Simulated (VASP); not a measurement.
# CsMgF3 (Pm-3m) in VASP: single point with PBEsol

Aim: the single point of CsMgF3 with PBEsol.

Program: VASP 6.6.1. These are calculated values, not measurements. Logs are shortened: lines on timing, memory, paths and dates and some standing lists are left out, and cuts for length are marked.

**1. The cell of the first run**

The structure is cubic, space group Pm-3m (No. 221). The conventional cell has a = 4.252 Å, b = 4.252 Å, c = 4.252 Å, α = 90.00°, β = 90.00°, γ = 90.00°. Within 4.0 Å of Cs (site symmetry m-3m) lie 12 F at 3.01 Å and 8 Mg at 3.68 Å. Within 2.8 Å of Mg (site symmetry m-3m) lie 6 F at 2.13 Å. F (site symmetry 4/mmm) has 2 Mg at 2.13 Å within 2.8 Å.

**2. Single point, PBEsol**

INCAR

```
PREC = Accurate ; ENCUT = 520
EDIFF = 1E-7 ; ISMEAR = 0
SIGMA = 0.05 ; LREAL = False
LASPH = True ; NELM = 100
ALGO = Normal ; ISIF = 2
LWAVE = False ; LCHARG = True
GGA = PS ; LELF = True
LVHAR = True ; NBANDS = 24
```

KPOINTS

```
Automatic mesh
0
Gamma
  6 6 6
```

POSCAR

```
CsMgF3
1.0
    4.2523070000      0.0000000000      0.0000000000
    0.0000000000      4.2523070000      0.0000000000
    0.0000000000      0.0000000000      4.2523070000
Cs Mg F
1 1 3
Direct
    0.0000000000      0.0000000000      0.0000000000
    0.5000000000      0.5000000000      0.5000000000
    0.0000000000      0.5000000000      0.5000000000
    0.5000000000      0.0000000000      0.5000000000
    0.5000000000      0.5000000000      0.0000000000
```

Potentials or basis: VASP PAW PBE potentials, release 64 (Cs_sv, Mg, F).

On the command line:

```sh
cat potpaw_PBE.64/Cs_sv/POTCAR potpaw_PBE.64/Mg/POTCAR potpaw_PBE.64/F/POTCAR > POTCAR
mpirun -np 1 vasp_std > vasp.out
```

OUTCAR:

```text
PREC = Accurate
   ENCUT = 520
   EDIFF = 1E-7
   ISMEAR = 0
   LREAL = False
   LASPH = True
   NELM = 100
   ISIF = 2
   GGA = PS

 ion  position               nearest neighbor table
   1  0.000  0.000  0.000-
   2  0.500  0.500  0.500-   3 2.13   4 2.13   5 2.13   5 2.13   4 2.13   3 2.13
   3  0.000  0.500  0.500-   2 2.13   2 2.13
   4  0.500  0.000  0.500-   2 2.13   2 2.13
   5  0.500  0.500  0.000-   2 2.13   2 2.13

  LATTYP: Found a simple cubic cell.
 ALAT       =     4.2523070000

  Lattice vectors:

 A1 = (   4.2523070000,   0.0000000000,   0.0000000000)
 A2 = (   0.0000000000,   4.2523070000,   0.0000000000)
 A3 = (   0.0000000000,   0.0000000000,   4.2523070000)

Analysis of symmetry for initial positions (statically):
=====================================================================
 Subroutine PRICEL returns:
 Original cell was already a primitive cell.

 Routine SETGRP: Setting up the symmetry group for a
 simple cubic supercell.

 Subroutine GETGRP returns: Found 48 space group operations
 (whereof 48 operations were pure point group operations)
 out of a pool of 48 trial point group operations.

The static configuration has the point symmetry O_h .

Analysis of symmetry for dynamics (positions and initial velocities):
=====================================================================
 Subroutine PRICEL returns:
 Original cell was already a primitive cell.

 Routine SETGRP: Setting up the symmetry group for a
 simple cubic supercell.

 Subroutine GETGRP returns: Found 48 space group operations
 (whereof 48 operations were pure point group operations)
 out of a pool of 48 trial point group operations.

The dynamic configuration has the point symmetry O_h .

 Subroutine INISYM returns: Found 48 space group operations
 (whereof 48 operations are pure point group operations),
 and found     1 'primitive' translations

----------------------------------------------------------------------------------------

                                     Primitive cell

  volume of cell :      76.8907

  direct lattice vectors                    reciprocal lattice vectors
     4.252307000  0.000000000  0.000000000     0.235166464  0.000000000  0.000000000
     0.000000000  4.252307000  0.000000000     0.000000000  0.235166464  0.000000000
     0.000000000  0.000000000  4.252307000     0.000000000  0.000000000  0.235166464

  length of vectors
     4.252307000  4.252307000  4.252307000     0.235166464  0.235166464  0.235166464

  position of ions in fractional coordinates (direct lattice)
     0.000000000  0.000000000  0.000000000
     0.500000000  0.500000000  0.500000000
     0.000000000  0.500000000  0.500000000
     0.500000000  0.000000000  0.500000000
     0.500000000  0.500000000  0.000000000

  ion indices of the primitive-cell ions
   primitive index   ion index
                 1           1
                 2           2
                 3           3
                 4           4
                 5           5

----------------------------------------------------------------------------------------

 KPOINTS: Automatic mesh

Automatic generation of k-mesh.
 Grid dimensions read from file:
 generate k-points for:    6    6    6

 Generating k-lattice:

  Cartesian coordinates                     Fractional coordinates (reciprocal lattice)
     0.039194411  0.000000000  0.000000000     0.166666667  0.000000000  0.000000000
     0.000000000  0.039194411  0.000000000     0.000000000  0.166666667  0.000000000
     0.000000000  0.000000000  0.039194411     0.000000000  0.000000000  0.166666667

  Length of vectors
     0.039194411  0.039194411  0.039194411

  Shift w.r.t. Gamma in fractional coordinates (k-lattice)
     0.000000000  0.000000000  0.000000000

 Subroutine IBZKPT returns following result:
 ===========================================

 Found     20 irreducible k-points:

 Following reciprocal coordinates:
            Coordinates               Weight
  0.000000  0.000000  0.000000      1.000000
  0.166667  0.000000  0.000000      6.000000
  0.333333  0.000000  0.000000      6.000000
  0.500000  0.000000  0.000000      3.000000
  0.166667  0.166667  0.000000     12.000000
  0.333333  0.166667  0.000000     24.000000
[... 12 lines left out ...]
  0.500000  0.500000  0.333333      6.000000
  0.500000  0.500000  0.500000      1.000000
   k-points           NKPTS =     20   k-points in BZ     NKDIM =     20   number of bands    NBANDS=     24
   number of dos      NEDOS =    301   number of ions     NIONS =      5
   total plane-waves  NPLWV =  32768
   dimension x,y,z NGX =    32 NGY =   32 NGZ =   32
   dimension x,y,z NGXF=    64 NGYF=   64 NGZF=   64
   ions per type =               1   1   3
   NGX,Y,Z   is equivalent  to a cutoff of  12.51, 12.51, 12.51 a.u.
   NGXF,Y,Z  is equivalent  to a cutoff of  25.02, 25.02, 25.02 a.u.
 SYSTEM =  unknown system
   PREC   = accura    normal or accurate (medium, high low for compatibility)
   ISTART =      0    job   : 0-new  1-cont  2-samecut
   ICHARG =      2    charge: 1-file 2-atom 10-const
   ISPIN  =      1    spin polarized calculation?
   LNONCOLLINEAR =      F non collinear calculations
   LSORBIT =      F    spin-orbit coupling
   LASPH  =      T    aspherical Exc in radial PAW
   ENCUT  =  520.0 eV  38.22 Ry    6.18 a.u.   7.91  7.91  7.91*2*pi/ulx,y,z
   NELM   =    100;   NELMIN=  2; NELMDL= -5     # of ELM steps
   EDIFF  = 0.1E-06   stopping-criterion for ELM
   LREAL  =      F    real-space projection
   EDIFFG = 0.1E-05   stopping-criterion for IOM
   NSW    =      0    number of steps for IOM
   IBRION =     -1    ionic relax: 0-MD 1-quasi-New 2-CG
   NFREE  =      0    steps in history (QN), initial steepest desc. (CG)
   ISIF   =      2    stress and relaxation
   ISYM   =      2    0-nonsym 1-usesym 2-fastsym
   POTIM  = 0.5000    time-step for ionic-motion
   TEBEG  =    0.0;   TEEND  =   0.0 temperature during run
   PSTRESS=    0.0 pullay stress
   NELECT =      32.0000    total number of electrons
   NUPDOWN=      -1.0000    fix difference up-down
   EMIN   =  10.00;   EMAX   =-10.00  energy-range for DOS
   EFERMI =   0.00;   METHOD = LEGACY
   ISMEAR =     0;   SIGMA  =   0.05  broadening in eV -4-tet -1-fermi 0-gaus
   EFERMI_NEDOS =   21; number of points for ismear=-14 and -15
   IALGO  =     38    algorithm
   IMIX   =      4    mixing-type and parameters
     AMIX     =   0.40;   BMIX     =  1.00
     AMIX_MAG =   1.60;   BMIX_MAG =  1.00
  volume/ion in A,a.u.               =      15.38       103.78
  Fermi-wavevector in a.u.,A,eV,Ry     =   1.222269  2.309754 20.326316  1.493942
  Thomas-Fermi vector in A             =   2.357422
   LORBIT       =      0    0 simple, 1 ext, 2 COOP (PROOUT), +10 PAW based schemes
   GGA     = PS    functional components
   LHFCALC =     F    Hartree Fock is set to
   AEXX    =    0.0000 exact exchange contribution
   IVDW    =     0    specifies the selected vdW correction
   LEPSILON=     F    determine dielectric tensor
   LRPA    =     F    only Hartree local field effects (RPA)
 non-spin polarized calculation
 Gauss-broadening in eV      SIGMA  =   0.05
  energy-cutoff  :      520.00
  volume of cell :       76.89
 maximum number of plane-waves:      2103
 NGX is ok and might be reduce to    32
   NGX = 15   NGY = 15   NGZ = 15

 number of electron      31.9999959 magnetization

 Free energy of the ion-electron system (eV)
  ---------------------------------------------------
  ext. energy  EPLUGINS =         0.00000000
  ---------------------------------------------------
  free energy    TOTEN  =       -24.56906154 eV

  energy without entropy =      -24.56906154  energy(sigma->0) =      -24.56906154

 E-fermi :  -0.9361     XC(G=0):  -9.8951

 val. band max:       -1.2476328694   @ k =   0.0000   0.0000   0.0000
 cond. band min:       5.2593023347   @ k =   0.0000   0.0000   0.0000
 fundamental gap:      6.5069352041
 Fermi energy:        -0.9361466625

 k-point     1 :       0.0000    0.0000    0.0000
  band No.  band energies     occupation
      1     -21.0992      2.00000
      2     -20.4998      2.00000
      3     -20.4998      2.00000
      4     -17.9002      2.00000
      5      -5.4247      2.00000
      6      -5.4247      2.00000
[... 16 lines left out ...]
     23      11.6118      0.00000
     24      13.8819      0.00000

 k-point     2 :       0.1667    0.0000    0.0000
  band No.  band energies     occupation
      1     -21.0527      2.00000
      2     -20.5259      2.00000
      3     -20.4978      2.00000
      4     -17.9229      2.00000
      5      -5.3780      2.00000
      6      -5.3306      2.00000
[... 16 lines left out ...]
     23      11.4622      0.00000
     24      14.0722      0.00000

 k-point     3 :       0.3333    0.0000    0.0000
  band No.  band energies     occupation
      1     -20.9334      2.00000
      2     -20.6062      2.00000
      3     -20.4952      2.00000
      4     -17.9684      2.00000
      5      -5.2713      2.00000
      6      -5.1047      2.00000
[... 16 lines left out ...]
     23      11.4473      0.00000
     24      14.4958      0.00000

 k-point     4 :       0.5000    0.0000    0.0000
  band No.  band energies     occupation
      1     -20.8293      2.00000
      2     -20.6913      2.00000
      3     -20.4942      2.00000
      4     -17.9912      2.00000
      5      -5.2095      2.00000
      6      -4.9605      2.00000
[... 16 lines left out ...]
     23      12.8999      0.00000
     24      13.4208      0.00000

 k-point     5 :       0.1667    0.1667    0.0000
  band No.  band energies     occupation
      1     -21.0097      2.00000
      2     -20.5348      2.00000
      3     -20.5116      2.00000
      4     -17.9419      2.00000
      5      -5.4381      2.00000
      6      -5.2388      2.00000
[... 16 lines left out ...]
     23      11.5203      0.00000
     24      13.3127      0.00000

 k-point     6 :       0.3333    0.1667    0.0000
  band No.  band energies     occupation
      1     -20.8991      2.00000
      2     -20.6016      2.00000
      3     -20.5139      2.00000
      4     -17.9800      2.00000
      5      -5.3989      2.00000
      6      -5.1155      2.00000
[... 16 lines left out ...]
     23      11.6141      0.00000
     24      13.2590      0.00000
[... 271 lines left out ...]
 k-point    17 :       0.3333    0.3333    0.3333
  band No.  band energies     occupation
      1     -20.7313      2.00000
      2     -20.5975      2.00000
      3     -20.5975      2.00000
      4     -17.9898      2.00000
      5      -5.7575      2.00000
      6      -5.7575      2.00000
[... 16 lines left out ...]
     23      11.6277      0.00000
     24      13.4137      0.00000

 k-point    18 :       0.5000    0.3333    0.3333
  band No.  band energies     occupation
      1     -20.6792      2.00000
      2     -20.6360      2.00000
      3     -20.5948      2.00000
      4     -17.9851      2.00000
      5      -5.8495      2.00000
      6      -5.8281      2.00000
[... 16 lines left out ...]
     23      13.0113      0.00000
     24      13.2494      0.00000

 k-point    19 :       0.5000    0.5000    0.3333
  band No.  band energies     occupation
      1     -20.6343      2.00000
      2     -20.6304      2.00000
      3     -20.6304      2.00000
      4     -17.9748      2.00000
      5      -5.9477      2.00000
      6      -5.9477      2.00000
[... 16 lines left out ...]
     23      13.5840      0.00000
     24      13.5840      0.00000

 k-point    20 :       0.5000    0.5000    0.5000
  band No.  band energies     occupation
      1     -20.6269      2.00000
      2     -20.6269      2.00000
      3     -20.6269      2.00000
      4     -17.9581      2.00000
      5      -6.0488      2.00000
      6      -6.0488      2.00000
[... 16 lines left out ...]
     23      14.0917      0.00000
     24      14.0917      0.00000

------------------------ aborting loop because EDIFF is reached ----------------------------------------

  FORCE on cell =-STRESS in cart. coord.  units (eV):
  Direction    XX          YY          ZZ          XY          YZ          ZX
  --------------------------------------------------------------------------------------
  -------------------------------------------------------------------------------------
  Total       -1.6771440     -1.6771440     -1.6771440      0.0000000      0.0000000      0.0000000
  in kB      -34.9467745    -34.9467745    -34.9467745      0.0000000      0.0000000      0.0000000
  external PRESSURE =     -34.9467745 kB  Pullay stress =       0.0000000 kB

 VOLUME and BASIS-vectors are now :
 -----------------------------------------------------------------------------
  energy-cutoff  :      520.00
  volume of cell :       76.89
      direct lattice vectors                 reciprocal lattice vectors
     4.252307000  0.000000000  0.000000000     0.235166464  0.000000000  0.000000000
     0.000000000  4.252307000  0.000000000     0.000000000  0.235166464  0.000000000
     0.000000000  0.000000000  4.252307000     0.000000000  0.000000000  0.235166464

 POSITION                                       TOTAL-FORCE (eV/Angst)
 -----------------------------------------------------------------------------------
      0.00000      0.00000      0.00000         0.000000      0.000000      0.000000
      2.12615      2.12615      2.12615         0.000000      0.000000      0.000000
      0.00000      2.12615      2.12615         0.000000      0.000000      0.000000
      2.12615      0.00000      2.12615         0.000000      0.000000      0.000000
      2.12615      2.12615      0.00000         0.000000      0.000000      0.000000
 -----------------------------------------------------------------------------------
    total drift:                                0.000000     -0.000000     -0.000000

  FREE ENERGIE OF THE ION-ELECTRON SYSTEM (eV)
  ---------------------------------------------------
  free  energy   TOTEN  =       -24.5690615377 eV

  energy  without entropy=      -24.5690615377  energy(sigma->0) =      -24.56906154
```

Run time: 54 s. Hardware: 1 thread of Intel Xeon 8259CL, shared host; peak memory 0.2 GiB.

Results:

```
Free energy            : -24.5691 eV
Pressure               : -3.5 GPa
Band gap on the k mesh : 6.51 eV
```

Caveat: the cell stands under tension; the PAW data sets were made with another functional, which shifts forces and pressure a little; spin-orbit coupling is left out, which moves the levels of the heavy elements. A k mesh can miss the band edges.
